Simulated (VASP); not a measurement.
# HfWC2 (R-3m) in VASP: settings compared

One crystal, HfWC2, is run at these levels: LDA, BLYP, r2SCAN; tasks: single point.

All numbers are computed with VASP 6.6.1; they aren't measurements. Logs are shortened: lines on timing, memory, paths and dates and some standing lists are left out, and cuts for length are marked.

### 1 The structure

Symmetry: R-3m, No. 166, trigonal system. The conventional cell has a = 3.176 Å, b = 3.176 Å, c = 15.639 Å, α = 90.00°, β = 90.00°, γ = 120.00°. Hf (site symmetry -3m) has 6 C at 2.29 Å as nearest neighbours. W (site symmetry -3m) has 6 C at 2.21 Å as nearest neighbours. Around C (site symmetry 3m) lie 3 W at 2.21 Å and 3 Hf at 2.29 Å.

The cell comes from a database or a generator and needn't be the stable form of this composition.

### 2 Single point, LDA

Contents of INCAR:

```
PREC = Accurate ; ENCUT = 520
EDIFF = 1E-6 ; ISMEAR = -1
SIGMA = 0.05 ; LREAL = F
LASPH = T ; NELM = 60
ALGO = Normal ; ISIF = 2
LWAVE = F ; LCHARG = F
NBANDS = 24
```

Contents of KPOINTS:

```
regular mesh
0
Gamma
  8 8 8
```

Contents of POSCAR:

```
HfWC2
1.0
    1.5880790300      0.9168778500      5.2130717800
   -1.5880790300      0.9168778500      5.2130717800
    0.0000000000     -1.8337557100      5.2130717800
Hf W C
1 1 2
Direct
    0.0000000000      0.0000000000      0.0000000000
    0.5000000000      0.5000000000      0.5000000000
    0.2457520000      0.2457520000      0.2457520000
    0.7542480000      0.7542480000      0.7542480000
```

Potentials or basis: VASP PAW LDA potentials, release 64 (Hf_pv, W_sv, C).

Run with:

```console
> cat potpaw_LDA.64/Hf_pv/POTCAR potpaw_LDA.64/W_sv/POTCAR potpaw_LDA.64/C/POTCAR > POTCAR
> mpirun -np 1 vasp_std > vasp.out
```

OUTCAR:

```text
PREC = Accurate
   ENCUT = 520
   EDIFF = 1E-6
   ISMEAR = -1
   LREAL = F
   LASPH = T
   NELM = 60
   ISIF = 2

 ion  position               nearest neighbor table
   1  0.000  0.000  0.000-   4 2.29   3 2.29   4 2.29   4 2.29   3 2.29   3 2.29   2 3.19   2 3.19
                             2 3.19   2 3.19   2 3.19   2 3.19
   2  0.500  0.500  0.500-   3 2.21   4 2.21   3 2.21   3 2.21   4 2.21   4 2.21   1 3.19   1 3.19
                             1 3.19   1 3.19   1 3.19   1 3.19
   3  0.246  0.246  0.246-   2 2.21   2 2.21   2 2.21   1 2.29   1 2.29   1 2.29
   4  0.754  0.754  0.754-   2 2.21   2 2.21   2 2.21   1 2.29   1 2.29   1 2.29

  LATTYP: Found a trigonal (rhomboedric) cell.
 ALAT       =     5.5261901325
 COS(alpha) =     0.8348332702

  Lattice vectors:

 A1 = (   1.5880790300,   0.9168778500,   5.2130717800)
 A2 = (  -1.5880790300,   0.9168778500,   5.2130717800)
 A3 = (   0.0000000000,  -1.8337557100,   5.2130717800)

Analysis of symmetry for initial positions (statically):
=====================================================================
 Subroutine PRICEL returns:
 Original cell was already a primitive cell.

 Routine SETGRP: Setting up the symmetry group for a
 trigonal (rhombohedral) supercell.

 Subroutine GETGRP returns: Found 12 space group operations
 (whereof 12 operations were pure point group operations)
 out of a pool of 12 trial point group operations.

The static configuration has the point symmetry D_3d.

Analysis of symmetry for dynamics (positions and initial velocities):
=====================================================================
 Subroutine PRICEL returns:
 Original cell was already a primitive cell.

 Routine SETGRP: Setting up the symmetry group for a
 trigonal (rhombohedral) supercell.

 Subroutine GETGRP returns: Found 12 space group operations
 (whereof 12 operations were pure point group operations)
 out of a pool of 12 trial point group operations.

The dynamic configuration has the point symmetry D_3d.

 Subroutine INISYM returns: Found 12 space group operations
 (whereof 12 operations are pure point group operations),
 and found     1 'primitive' translations

----------------------------------------------------------------------------------------

                                     Primitive cell

  volume of cell :      45.5437

  direct lattice vectors                    reciprocal lattice vectors
     1.588079030  0.916877850  5.213071780     0.314845792  0.181776303  0.063941827
    -1.588079030  0.916877850  5.213071780    -0.314845792  0.181776303  0.063941827
     0.000000000 -1.833755710  5.213071780     0.000000000 -0.363552606  0.063941827

  length of vectors
     5.526190133  5.526190133  5.526190133     0.369132841  0.369132841  0.369132842

  position of ions in fractional coordinates (direct lattice)
     0.000000000  0.000000000  0.000000000
     0.500000000  0.500000000  0.500000000
     0.245752000  0.245752000  0.245752000
     0.754248000  0.754248000  0.754248000

  ion indices of the primitive-cell ions
   primitive index   ion index
                 1           1
                 2           2
                 3           3
                 4           4

----------------------------------------------------------------------------------------

 KPOINTS: regular mesh

Automatic generation of k-mesh.
 Grid dimensions read from file:
 generate k-points for:    8    8    8

 Generating k-lattice:

  Cartesian coordinates                     Fractional coordinates (reciprocal lattice)
     0.039355724  0.022722038  0.007992728     0.125000000  0.000000000 -0.000000000
    -0.039355724  0.022722038  0.007992728     0.000000000  0.125000000 -0.000000000
     0.000000000 -0.045444076  0.007992728     0.000000000  0.000000000  0.125000000

  Length of vectors
     0.046141605  0.046141605  0.046141605

  Shift w.r.t. Gamma in fractional coordinates (k-lattice)
     0.000000000  0.000000000  0.000000000

 Subroutine IBZKPT returns following result:
 ===========================================

 Found     65 irreducible k-points:

 Following reciprocal coordinates:
            Coordinates               Weight
  0.000000  0.000000  0.000000      1.000000
  0.125000 -0.000000  0.000000      6.000000
  0.250000 -0.000000  0.000000      6.000000
  0.375000 -0.000000  0.000000      6.000000
  0.500000 -0.000000  0.000000      3.000000
  0.125000  0.125000  0.000000      6.000000
[... 16 lines left out ...]
  0.250000  0.125000  0.125000      6.000000
  0.375000  0.125000  0.125000      6.000000
 [... further k-points ...]
   k-points           NKPTS =     65   k-points in BZ     NKDIM =     65   number of bands    NBANDS=     24
   number of dos      NEDOS =    301   number of ions     NIONS =      4
   total plane-waves  NPLWV =  74088
   dimension x,y,z NGX =    42 NGY =   42 NGZ =   42
   dimension x,y,z NGXF=    84 NGYF=   84 NGZF=   84
   ions per type =               1   1   2
   NGX,Y,Z   is equivalent  to a cutoff of  12.63, 12.63, 12.63 a.u.
   NGXF,Y,Z  is equivalent  to a cutoff of  25.27, 25.27, 25.27 a.u.
 SYSTEM =  unknown system
   PREC   = accura    normal or accurate (medium, high low for compatibility)
   ISTART =      0    job   : 0-new  1-cont  2-samecut
   ICHARG =      2    charge: 1-file 2-atom 10-const
   ISPIN  =      1    spin polarized calculation?
   LNONCOLLINEAR =      F non collinear calculations
   LSORBIT =      F    spin-orbit coupling
   LASPH  =      T    aspherical Exc in radial PAW
   ENCUT  =  520.0 eV  38.22 Ry    6.18 a.u.  10.28 10.28 10.28*2*pi/ulx,y,z
   NELM   =     60;   NELMIN=  2; NELMDL= -5     # of ELM steps
   EDIFF  = 0.1E-05   stopping-criterion for ELM
   LREAL  =      F    real-space projection
   EDIFFG = 0.1E-04   stopping-criterion for IOM
   NSW    =      0    number of steps for IOM
   IBRION =     -1    ionic relax: 0-MD 1-quasi-New 2-CG
   NFREE  =      0    steps in history (QN), initial steepest desc. (CG)
   ISIF   =      2    stress and relaxation
   ISYM   =      2    0-nonsym 1-usesym 2-fastsym
   POTIM  = 0.5000    time-step for ionic-motion
   TEBEG  =    0.0;   TEEND  =   0.0 temperature during run
   PSTRESS=    0.0 pullay stress
   NELECT =      32.0000    total number of electrons
   NUPDOWN=      -1.0000    fix difference up-down
   EMIN   =  10.00;   EMAX   =-10.00  energy-range for DOS
   EFERMI =   0.00;   METHOD = LEGACY
   ISMEAR =    -1;   SIGMA  =   0.05  broadening in eV -4-tet -1-fermi 0-gaus
   EFERMI_NEDOS =   21; number of points for ismear=-14 and -15
   IALGO  =     38    algorithm
   IMIX   =      4    mixing-type and parameters
     AMIX     =   0.40;   BMIX     =  1.00
     AMIX_MAG =   1.60;   BMIX_MAG =  1.00
  volume/ion in A,a.u.               =      11.39        76.84
  Fermi-wavevector in a.u.,A,eV,Ry     =   1.455399  2.750305 28.819661  2.118185
  Thomas-Fermi vector in A             =   2.572438
   LORBIT       =      0    0 simple, 1 ext, 2 COOP (PROOUT), +10 PAW based schemes
   GGA     = CA    functional components
   LHFCALC =     F    Hartree Fock is set to
   AEXX    =    0.0000 exact exchange contribution
   IVDW    =     0    specifies the selected vdW correction
   LEPSILON=     F    determine dielectric tensor
   LRPA    =     F    only Hartree local field effects (RPA)
 non-spin polarized calculation
  energy-cutoff  :      520.00
  volume of cell :       45.54
 maximum number of plane-waves:      1237
 NGX is ok and might be reduce to    42
   NGX = 21   NGY = 21   NGZ = 21

 number of electron      32.0000001 magnetization

 Free energy of the ion-electron system (eV)
  ---------------------------------------------------
  ext. energy  EPLUGINS =         0.00000000
  ---------------------------------------------------
  free energy    TOTEN  =       -47.13922463 eV

  energy without entropy =      -47.12910162  energy(sigma->0) =      -47.13416312

 E-fermi :   9.2668     XC(G=0): -13.2271

 val. band max:        9.2349545520   @ k =   0.5000   0.2500   0.0000
 cond. band min:       9.2917882895   @ k =  -0.3750   0.1250   0.0000
 fundamental gap:      0.0568337375
 Fermi energy:         9.2667863862

 k-point     1 :       0.0000    0.0000    0.0000
  band No.  band energies     occupation
      1     -65.3661      2.00000
      2     -29.7744      2.00000
      3     -29.7322      2.00000
      4     -29.7322      2.00000
      5     -21.4875      2.00000
      6     -20.9866      2.00000
[... 16 lines left out ...]
     23      13.1249      0.00000
     24      14.9529      0.00000

 k-point     2 :       0.1250   -0.0000    0.0000
  band No.  band energies     occupation
      1     -65.3635      2.00000
      2     -29.7850      2.00000
      3     -29.7647      2.00000
      4     -29.7445      2.00000
      5     -21.4701      2.00000
      6     -21.0993      2.00000
[... 16 lines left out ...]
     23      12.9698      0.00000
     24      16.2578      0.00000

 k-point     3 :       0.2500   -0.0000    0.0000
  band No.  band energies     occupation
      1     -65.3571      2.00000
      2     -29.9105      2.00000
      3     -29.7741      2.00000
      4     -29.7415      2.00000
      5     -21.4280      2.00000
      6     -21.3610      2.00000
[... 16 lines left out ...]
     23      14.5183      0.00000
     24      16.1828      0.00000

 k-point     4 :       0.3750   -0.0000    0.0000
  band No.  band energies     occupation
      1     -65.3508      2.00000
      2     -30.0333      2.00000
      3     -29.8035      2.00000
      4     -29.7181      2.00000
      5     -21.6120      2.00000
      6     -21.3836      2.00000
[... 16 lines left out ...]
     23      14.9619      0.00000
     24      16.9725      0.00000

 k-point     5 :       0.5000   -0.0000    0.0000
  band No.  band energies     occupation
      1     -65.3481      2.00000
      2     -30.0835      2.00000
      3     -29.8156      2.00000
      4     -29.7084      2.00000
      5     -21.7121      2.00000
      6     -21.3654      2.00000
[... 451 lines left out ...]
 k-point    22 :       0.1250    0.1250    0.1250
  band No.  band energies     occupation
      1     -65.3662      2.00000
      2     -29.7734      2.00000
      3     -29.7322      2.00000
      4     -29.7322      2.00000
      5     -21.4919      2.00000
      6     -20.9867      2.00000
[... 16 lines left out ...]
     23      12.5899      0.00000
     24      15.6106      0.00000

 k-point    23 :       0.2500    0.1250    0.1250
  band No.  band energies     occupation
      1     -65.3635      2.00000
      2     -29.7851      2.00000
      3     -29.7634      2.00000
      4     -29.7445      2.00000
      5     -21.4759      2.00000
      6     -21.0990      2.00000
[... 16 lines left out ...]
     23      13.3647      0.00000
     24      16.4564      0.00000

 k-point    24 :       0.3750    0.1250    0.1250
  band No.  band energies     occupation
      1     -65.3571      2.00000
      2     -29.9107      2.00000
      3     -29.7741      2.00000
      4     -29.7404      2.00000
      5     -21.4322      2.00000
      6     -21.3605      2.00000
[... 16 lines left out ...]
     23      14.0642      0.00000
     24      15.5358      0.00000

 [... further k-points ...]
[... 5 lines left out ...]
  --------------------------------------------------------------------------------------
  -------------------------------------------------------------------------------------
  Total       -3.8100614     -3.8100614     -3.8257948      0.0000000      0.0000000      0.0000000
  in kB     -134.0337018   -134.0337012   -134.5871838      0.0000000      0.0000001      0.0000000
  external PRESSURE =    -134.2181956 kB  Pullay stress =       0.0000000 kB

 VOLUME and BASIS-vectors are now :
 -----------------------------------------------------------------------------
  energy-cutoff  :      520.00
  volume of cell :       45.54
      direct lattice vectors                 reciprocal lattice vectors
     1.588079030  0.916877850  5.213071780     0.314845792  0.181776303  0.063941827
    -1.588079030  0.916877850  5.213071780    -0.314845792  0.181776303  0.063941827
     0.000000000 -1.833755710  5.213071780     0.000000000 -0.363552606  0.063941827

 POSITION                                       TOTAL-FORCE (eV/Angst)
 -----------------------------------------------------------------------------------
      0.00000      0.00000      0.00000         0.000000     -0.000000     -0.000000
      0.00000     -0.00000      7.81961         0.000000      0.000000     -0.000000
      0.00000     -0.00000      3.84337         0.000000      0.000000     -0.024919
      0.00000     -0.00000     11.79585         0.000000     -0.000000      0.024919
 -----------------------------------------------------------------------------------
    total drift:                                0.000000      0.000000     -0.000000

  FREE ENERGIE OF THE ION-ELECTRON SYSTEM (eV)
  ---------------------------------------------------
  free  energy   TOTEN  =       -47.1392246298 eV

  energy  without entropy=      -47.1291016169  energy(sigma->0) =      -47.13416312
```

Run time: 2 min. Hardware: 1 thread of Intel Xeon Platinum 8488C (Sapphire Rapids), shared host; peak memory 0.27 GiB.

What came out:

```yaml
Free_energy: -47.1392 eV
Pressure: -13.4 GPa
Largest_force: 0.025 eV/Å
Band_gap_on_the_k_mesh: none (metal or under the smearing width)
```

Forces on the atoms (eV/Å):
```
Hf   0.000  0.000  0.000
W    0.000  0.000  0.000
C    0.000  0.000 -0.025
C    0.000  0.000  0.025
```

Levels at points of the mesh, in eV from the Fermi level:
```
           k point  band 13  band 14  band 15  band 16  band 17  band 18  band 19  band 20
(0.00, 0.00, 0.00)    -1.35    -1.35    -1.14    -0.24    -0.23    -0.23     0.97     0.97
(0.50, 0.00, 0.00)    -4.48    -4.27    -3.25    -0.68     0.37     1.53     2.21     5.38
(0.50, 0.50, 0.00)    -4.19    -3.99    -1.50    -1.45     1.41     2.03     2.98     3.22
(0.50, 0.50, 0.50)    -4.42    -2.86    -2.86    -0.64    -0.64     0.89     1.64     2.04
```

The run has no spin-orbit coupling, so splittings on Hf, W are missing.

### 3 Single point, BLYP

Contents of INCAR:

```
SYSTEM = HfWC2
  AGGAC = 1.0
  AGGAX = 1.0
  ALDAC = 0.0
  ALDAX = 1.0
  ALGO = Normal
  EDIFF = 1E-7
  ENCUT = 520
  GGA = B5
  ISIF = 2
  ISMEAR = -1
  LASPH = .TRUE.
  LCHARG = .TRUE.
  LELF = .TRUE.
  LREAL = .FALSE.
  LVHAR = .TRUE.
  LWAVE = .FALSE.
  NBANDS = 24
  NELM = 60
  PREC = Accurate
  SIGMA = 0.05
```

Contents of KPOINTS:

```
k-points
0
G
  8 8 8
  0 0 0
```

POSCAR is that of step 2.

Potentials or basis: VASP PAW PBE potentials, release 64 (Hf_pv, W_sv, C).

Run with:

```console
> cat potpaw_PBE.64/Hf_pv/POTCAR potpaw_PBE.64/W_sv/POTCAR potpaw_PBE.64/C/POTCAR > POTCAR
> mpirun -np 1 vasp_std > vasp.out
```

It took 2.8 min on 1 thread of Intel Xeon Platinum 8488C (Sapphire Rapids), shared host; peak memory 0.3 GiB.

It converged, with:

- Free energy: -38.7101 eV
- Pressure: 10.1 GPa
- Largest force: 0.141 eV/Å
- Band gap on the k mesh: none (metal or under the smearing width)

Forces on the atoms (eV/Å):
```
Hf   0.000  0.000  0.000
W    0.000  0.000  0.000
C    0.000  0.000  0.141
C    0.000  0.000 -0.141
```

Stress tensor (GPa, compression positive):
```
10.18  0.00  0.00
 0.00 10.18  0.00
 0.00  0.00 10.04
```

Levels at points of the mesh, in eV from the Fermi level:
```csv
k point,band 14,band 15,band 16,band 17,band 18,band 19
"(0.00, 0.00, 0.00)",-1.31,-1.09,-0.33,-0.30,-0.30,0.97
"(0.50, 0.00, 0.00)",-4.28,-3.27,-0.70,0.44,1.50,2.20
"(0.50, 0.50, 0.00)",-3.88,-1.53,-1.49,1.40,2.01,2.93
"(0.50, 0.50, 0.50)",-2.89,-2.89,-0.63,-0.63,0.86,1.73
```

Caveat: the PAW data sets were made with another functional, which shifts forces and pressure a little.

### 4 Single point, r2SCAN

POSCAR is that of step 3.

Contents of INCAR.step1:

```
PREC = Accurate
ENCUT = 520
ISMEAR = -1
SIGMA = 0.05
LREAL = False
LASPH = True
NELM = 100
NBANDS = 24
GGA = PE
ALGO = Normal
EDIFF = 1E-4
LWAVE = True
LCHARG = False
```

Contents of INCAR.step2:

```
PREC = Accurate
ENCUT = 520
EDIFF = 1E-6
ISMEAR = -1
SIGMA = 0.05
LREAL = False
LASPH = True
NELM = 100
ALGO = Normal
ISIF = 2
LWAVE = False
LCHARG = False
METAGGA = R2SCAN
LMIXTAU = True
NBANDS = 24
ISTART = 1
```

Contents of KPOINTS:

```
Automatic mesh
0
Gamma
  8 8 8
```

Run with:

```console
> cat potpaw_PBE.64/Hf_pv/POTCAR potpaw_PBE.64/W_sv/POTCAR potpaw_PBE.64/C/POTCAR > POTCAR
> cp INCAR.step1 INCAR
> mpirun -np 1 vasp_std > vasp.out
> cp INCAR.step2 INCAR
> mpirun -np 1 vasp_std > vasp.out
```

Wall time 6.7 min (1 thread of Intel Xeon Platinum 8488C (Sapphire Rapids), shared host); peak memory 0.33 GiB.

It converged, with:

```yaml
Free_energy: -118.4804 eV
Pressure: -3.7 GPa
Largest_force: 0.091 eV/Å
Band_gap_on_the_k_mesh: none (metal or under the smearing width)
```

Forces on the atoms (eV/Å):
```
Hf   0.000  0.000  0.000
W    0.000  0.000  0.000
C    0.000  0.000  0.091
C    0.000  0.000 -0.091
```

Stress tensor (GPa, compression positive):
```
-3.71  0.00  0.00
 0.00 -3.71  0.00
 0.00  0.00 -3.83
```

Levels at points of the mesh, in eV from the Fermi level:
| k point | band 14 | band 15 | band 16 | band 17 | band 18 | band 19 |
| --- | --- | --- | --- | --- | --- | --- |
| (0.00, 0.00, 0.00) | -1.35 | -1.10 | -0.40 | -0.36 | -0.36 | 1.01 |
| (0.50, 0.00, 0.00) | -4.60 | -3.52 | -0.79 | 0.53 | 1.65 | 2.40 |
| (0.50, 0.50, 0.00) | -4.07 | -1.76 | -1.73 | 1.54 | 2.21 | 3.06 |
| (0.50, 0.50, 0.50) | -3.07 | -3.07 | -0.66 | -0.66 | 0.85 | 1.88 |

Caveat: the PAW data sets were made with another functional, which shifts forces and pressure a little.

### 5 The runs side by side

| level | potentials or basis | gap on the mesh (eV) | pressure (GPa) | largest force (eV/Å) |
| --- | --- | --- | --- | --- |
| LDA | VASP PAW LDA potentials, release 64 (Hf_pv, W_sv, C) | none | -13.4 | 0.02 |
| BLYP | VASP PAW PBE potentials, release 64 (Hf_pv, W_sv, C) | none | 10.1 | 0.14 |
| r2SCAN | VASP PAW PBE potentials, release 64 (Hf_pv, W_sv, C) | none | -3.7 | 0.09 |

Alike in all rows: task single point; no spin polarisation; cell as given; k mesh 8 × 8 × 8; cutoff (eV) 520; smearing fermi-dirac 0.05 eV.

Caveats: the PAW data sets were made with another functional, which shifts forces and pressure a little (some runs).

Absolute energies hang on the potentials; compare differences alone.
